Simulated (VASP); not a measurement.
# Be (P6_3/mmc) in VASP: a series of runs

The runs below take Be through relaxation of cell and atoms, with r2SCAN, r2SCAN+rVV10.

Everything below comes from runs of VASP 6.6.1. Logs are shortened: lines on timing, memory, paths and dates and some standing lists are left out, and cuts for length are marked.

### 1 The crystal as given

The structure is hexagonal, space group P6_3/mmc (No. 194). Conventional cell: a = 2.286 Å, b = 2.286 Å, c = 3.584 Å, α = 90.00°, β = 90.00°, γ = 120.00°. Be (site symmetry -6m2) has 12 Be at 2.23 to 2.29 Å as nearest neighbours.

### 2 Relaxation of cell and atoms, r2SCAN

Input file INCAR:

```
PREC = Accurate
ENCUT = 600
EDIFF = 1E-7
ISMEAR = 0
SIGMA = 0.1
LREAL = False
LASPH = True
NELM = 60
ALGO = Normal
ISIF = 3
LWAVE = False
LCHARG = False
METAGGA = R2SCAN
LMIXTAU = True
IBRION = 2
NSW = 90
EDIFFG = -0.005
```

Input file KPOINTS:

```
regular mesh
0
Gamma
  21 21 12
```

Input file POSCAR:

```
Be
1.0
    2.2858000000      0.0000000000      0.0000000000
   -1.1429000000      1.9795608700      0.0000000000
    0.0000000000      0.0000000000      3.5843000000
Be
2
Direct
    0.3333333300      0.6666666700      0.2500000000
    0.6666666700      0.3333333300      0.7500000000
```

Potentials or basis: VASP PAW PBE potentials, release 64 (Be).

Command:

```console
$ cat potpaw_PBE.64/Be/POTCAR > POTCAR
$ mpirun -np 1 vasp_std > vasp.out
```

OUTCAR:

```text
PREC = Accurate
   ENCUT = 600
   EDIFF = 1E-7
   ISMEAR = 0
   LREAL = False
   LASPH = True
   NELM = 60
   ISIF = 3
   METAGGA = R2SCAN
   IBRION = 2
   NSW = 90
   EDIFFG = -0.005

 ion  position               nearest neighbor table
   1  0.333  0.667  0.250-   2 2.23   2 2.23   2 2.23   2 2.23   2 2.23   2 2.23
   2  0.667  0.333  0.750-   1 2.23   1 2.23   1 2.23   1 2.23   1 2.23   1 2.23

  LATTYP: Found a hexagonal cell.
 ALAT       =     2.2858000000
 C/A-ratio  =     1.5680724473

  Lattice vectors:

 A1 = (   2.2858000000,   0.0000000000,   0.0000000000)
 A2 = (  -1.1429000000,   1.9795608700,   0.0000000000)
 A3 = (   0.0000000000,   0.0000000000,   3.5843000000)

Analysis of symmetry for initial positions (statically):
=====================================================================
 Subroutine PRICEL returns:
 Original cell was already a primitive cell.

 Routine SETGRP: Setting up the symmetry group for a
 hexagonal supercell.

 Subroutine GETGRP returns: Found 24 space group operations
 (whereof 12 operations were pure point group operations)
 out of a pool of 24 trial point group operations.

The static configuration has the point symmetry D_3d.
 The point group associated with its full space group is D_6h.

Analysis of symmetry for dynamics (positions and initial velocities):
=====================================================================
 Subroutine PRICEL returns:
 Original cell was already a primitive cell.

 Routine SETGRP: Setting up the symmetry group for a
 hexagonal supercell.

 Subroutine GETGRP returns: Found 24 space group operations
 (whereof 12 operations were pure point group operations)
 out of a pool of 24 trial point group operations.

The dynamic configuration has the point symmetry D_3d.
 The point group associated with its full space group is D_6h.

 Subroutine INISYM returns: Found 24 space group operations
 (whereof 12 operations are pure point group operations),
 and found     1 'primitive' translations

----------------------------------------------------------------------------------------

                                     Primitive cell

  volume of cell :      16.2185

  direct lattice vectors                    reciprocal lattice vectors
     2.285800000  0.000000000  0.000000000     0.437483594  0.252581271  0.000000000
    -1.142900000  1.979560870  0.000000000     0.000000000  0.505162541  0.000000000
     0.000000000  0.000000000  3.584300000     0.000000000  0.000000000  0.278994504

  length of vectors
     2.285800000  2.285800002  3.584300000     0.505162542  0.505162541  0.278994504

  position of ions in fractional coordinates (direct lattice)
     0.333333330  0.666666670  0.250000000
     0.666666670  0.333333330  0.750000000

  ion indices of the primitive-cell ions
   primitive index   ion index
                 1           1
                 2           2

----------------------------------------------------------------------------------------

 KPOINTS: regular mesh

Automatic generation of k-mesh.
 Grid dimensions read from file:
 generate k-points for:   21   21   12

 Generating k-lattice:

  Cartesian coordinates                     Fractional coordinates (reciprocal lattice)
     0.020832552  0.012027680  0.000000000     0.047619048  0.000000000  0.000000000
     0.000000000  0.024055359  0.000000000     0.000000000  0.047619048  0.000000000
     0.000000000  0.000000000  0.023249542     0.000000000  0.000000000  0.083333333

  Length of vectors
     0.024055359  0.024055359  0.023249542

  Shift w.r.t. Gamma in fractional coordinates (k-lattice)
     0.000000000  0.000000000  0.000000000

 Subroutine IBZKPT returns following result:
 ===========================================

 Found    336 irreducible k-points:

 Following reciprocal coordinates:
            Coordinates               Weight
  0.000000  0.000000  0.000000      1.000000
  0.047619  0.000000  0.000000      6.000000
  0.095238  0.000000  0.000000      6.000000
  0.142857  0.000000  0.000000      6.000000
  0.190476  0.000000  0.000000      6.000000
  0.238095  0.000000  0.000000      6.000000
[... 16 lines left out ...]
  0.142857  0.095238  0.000000     12.000000
  0.190476  0.095238  0.000000     12.000000
 [... further k-points ...]
   k-points           NKPTS =    336   k-points in BZ     NKDIM =    336   number of bands    NBANDS=      6
   number of dos      NEDOS =    301   number of ions     NIONS =      2
   total plane-waves  NPLWV =   9720
   dimension x,y,z NGX =    18 NGY =   18 NGZ =   30
   dimension x,y,z NGXF=    36 NGYF=   36 NGZF=   60
   ions per type =               2
   NGX,Y,Z   is equivalent  to a cutoff of  13.09, 13.09, 13.91 a.u.
   NGXF,Y,Z  is equivalent  to a cutoff of  26.18, 26.18, 27.83 a.u.
 SYSTEM =  unknown system
   PREC   = accura    normal or accurate (medium, high low for compatibility)
   ISTART =      0    job   : 0-new  1-cont  2-samecut
   ICHARG =      2    charge: 1-file 2-atom 10-const
   ISPIN  =      1    spin polarized calculation?
   LNONCOLLINEAR =      F non collinear calculations
   LSORBIT =      F    spin-orbit coupling
   LASPH  =      T    aspherical Exc in radial PAW
   ENCUT  =  600.0 eV  44.10 Ry    6.64 a.u.   4.57  4.57  7.16*2*pi/ulx,y,z
   NELM   =     60;   NELMIN=  2; NELMDL= -5     # of ELM steps
   EDIFF  = 0.1E-06   stopping-criterion for ELM
   LREAL  =      F    real-space projection
   EDIFFG = -.5E-02   stopping-criterion for IOM
   NSW    =     90    number of steps for IOM
   IBRION =      2    ionic relax: 0-MD 1-quasi-New 2-CG
   NFREE  =      1    steps in history (QN), initial steepest desc. (CG)
   ISIF   =      3    stress and relaxation
   ISYM   =      2    0-nonsym 1-usesym 2-fastsym
   POTIM  = 0.5000    time-step for ionic-motion
   TEBEG  =    0.0;   TEEND  =   0.0 temperature during run
   PSTRESS=    0.0 pullay stress
   NELECT =       4.0000    total number of electrons
   NUPDOWN=      -1.0000    fix difference up-down
   EMIN   =  10.00;   EMAX   =-10.00  energy-range for DOS
   EFERMI =   0.00;   METHOD = LEGACY
   ISMEAR =     0;   SIGMA  =   0.10  broadening in eV -4-tet -1-fermi 0-gaus
   EFERMI_NEDOS =   21; number of points for ismear=-14 and -15
   IALGO  =     38    algorithm
   IMIX   =      4    mixing-type and parameters
     AMIX     =   0.40;   BMIX     =  1.00
     AMIX_MAG =   1.60;   BMIX_MAG =  1.00
  volume/ion in A,a.u.               =       8.11        54.72
  Fermi-wavevector in a.u.,A,eV,Ry     =   1.026655  1.940096 14.340808  1.054020
  Thomas-Fermi vector in A             =   2.160559
   LORBIT       =      0    0 simple, 1 ext, 2 COOP (PROOUT), +10 PAW based schemes
   METAGGA = R2SCAN    functional components
   LHFCALC =     F    Hartree Fock is set to
   AEXX    =    0.0000 exact exchange contribution
   IVDW    =     0    specifies the selected vdW correction
   LEPSILON=     F    determine dielectric tensor
   LRPA    =     F    only Hartree local field effects (RPA)
 conjugate gradient relaxation of ions
 non-spin polarized calculation
 Gauss-broadening in eV      SIGMA  =   0.10
  energy-cutoff  :      600.00
  volume of cell :       16.22
 maximum number of plane-waves:       556
   NGX =  9   NGY =  9   NGZ = 15

--------------------------------------- Ionic step        1  -------------------------------------------

 number of electron       4.0000000 magnetization

 Free energy of the ion-electron system (eV)
  ---------------------------------------------------
  ext. energy  EPLUGINS =         0.00000000
  ---------------------------------------------------
  free energy    TOTEN  =        -8.67360627 eV

  energy without entropy =       -8.67197114  energy(sigma->0) =       -8.67278870

------------------------ aborting loop because EDIFF is reached ----------------------------------------

  FORCE on cell =-STRESS in cart. coord.  units (eV):
  Direction    XX          YY          ZZ          XY          YZ          ZX
  --------------------------------------------------------------------------------------
  -------------------------------------------------------------------------------------
  Total       -0.3491990     -0.3491990     -0.1500910      0.0000000      0.0000000      0.0000000
  in kB      -34.4962695    -34.4962695    -14.8270199      0.0000000      0.0000000      0.0000000
  external PRESSURE =     -27.9398530 kB  Pullay stress =       0.0000000 kB
[... 129 lines left out ...]
  energy  without entropy=       -8.6759701325  energy(sigma->0) =       -8.67673308

--------------------------------------- Ionic step        5  -------------------------------------------

 number of electron       4.0000000 magnetization

 Free energy of the ion-electron system (eV)
  ---------------------------------------------------
  ext. energy  EPLUGINS =         0.00000000
  ---------------------------------------------------
  free energy    TOTEN  =        -8.67750583 eV

  energy without entropy =       -8.67598633  energy(sigma->0) =       -8.67674608

 E-fermi :   7.1646     XC(G=0): -11.2573

 val. band max:        7.1522770941   @ k =   0.3333   0.2857   0.3333
 cond. band min:       7.1740889380   @ k =   0.3333   0.0476   0.0000
 fundamental gap:      0.0218118438
 Fermi energy:         7.1645735374

 k-point     1 :       0.0000    0.0000    0.0000
  band No.  band energies     occupation
      1      -5.1149      2.00000
      2       2.3458      2.00000
      3       8.1321      0.00000
      4      24.4926      0.00000
      5      24.4926      0.00000
      6      27.5097      0.00000

 k-point     2 :       0.0476    0.0000    0.0000
  band No.  band energies     occupation
      1      -5.0443      2.00000
      2       2.4369      2.00000
      3       8.1565      0.00000
      4      23.8600      0.00000
      5      24.0123      0.00000
      6      27.5159      0.00000
[... 190 lines left out ...]
 k-point    24 :       0.1905    0.0952    0.0000
  band No.  band energies     occupation
      1      -3.1363      2.00000
      2       4.8830      2.00000
      3       8.5624      0.00000
      4      15.8815      0.00000
      5      18.4119      0.00000
      6      24.5813      0.00000

 [... further k-points ...]

------------------------ aborting loop because EDIFF is reached ----------------------------------------

  FORCE on cell =-STRESS in cart. coord.  units (eV):
  Direction    XX          YY          ZZ          XY          YZ          ZX
  --------------------------------------------------------------------------------------
  -------------------------------------------------------------------------------------
  Total        0.0039454      0.0039454      0.0021372      0.0000000      0.0000000      0.0000000
  in kB        0.3993105      0.3993105      0.2163029      0.0000000      0.0000000      0.0000000
  external PRESSURE =       0.3383079 kB  Pullay stress =       0.0000000 kB
[... 17 lines left out ...]
  FREE ENERGIE OF THE ION-ELECTRON SYSTEM (eV)
  ---------------------------------------------------
  free  energy   TOTEN  =        -8.6775058274 eV

  energy  without entropy=       -8.6759863334  energy(sigma->0) =       -8.67674608

 reached required accuracy - stopping structural energy minimisation
```

Run time: 4.2 min. Hardware: 1 thread of AMD EPYC 9R45 (Zen 5), shared host; peak memory 0.12 GiB.

What came out:

```
Free energy                            : -8.6775 eV
Relaxed volume                         : 7.92 Å³/atom
Relaxed cell                           : a = 2.262 Å, b = 2.262 Å, c = 3.571 Å, α = 90.00°, β = 90.00°, γ = 120.00°
Space group after relaxing (to 0.05 Å) : P6_3/mmc (No. 194)
Energy gained by relaxing              : 1.9 meV/atom
Ionic steps                            : 5
Pressure after relaxing                : 0.0 GPa
Band gap on the k mesh                 : none (metal or under the smearing width)
```

The path:
```
step  energy change (eV)  largest force (eV/Å)  pressure (GPa)  volume (Å³)
   1              0.0000                0.0000           -2.79        16.22
   2             -0.0038                0.0000           -0.40        15.89
   3             -0.0039                0.0000            0.02        15.83
   4             -0.0039                0.0000            0.08        15.83
   5             -0.0039                0.0000            0.03        15.83
```

Final structure:
```xyz
2
Lattice="2.2624 0.0000 0.0000 -1.1312 1.9593 0.0000 0.0000 0.0000 3.5712" Properties=species:S:1:pos:R:3 pbc="T T T"
Be    0.0000    1.3062    0.8928
Be    1.1312    0.6531    2.6784
```

Levels at points of the mesh, in eV from the Fermi level:
```tsv
k point	band 1	band 2	band 3	band 4	band 5	band 6
(0.00, 0.00, 0.00)	-12.28	-4.82	0.97	17.33	17.33	20.35
(0.00, 0.00, 0.50)	-9.95	-9.95	11.28	11.28	19.12	19.12
```

Caveat: the PAW data sets were made with another functional, which shifts forces and pressure a little.

(Continued in part 2 of 2.)
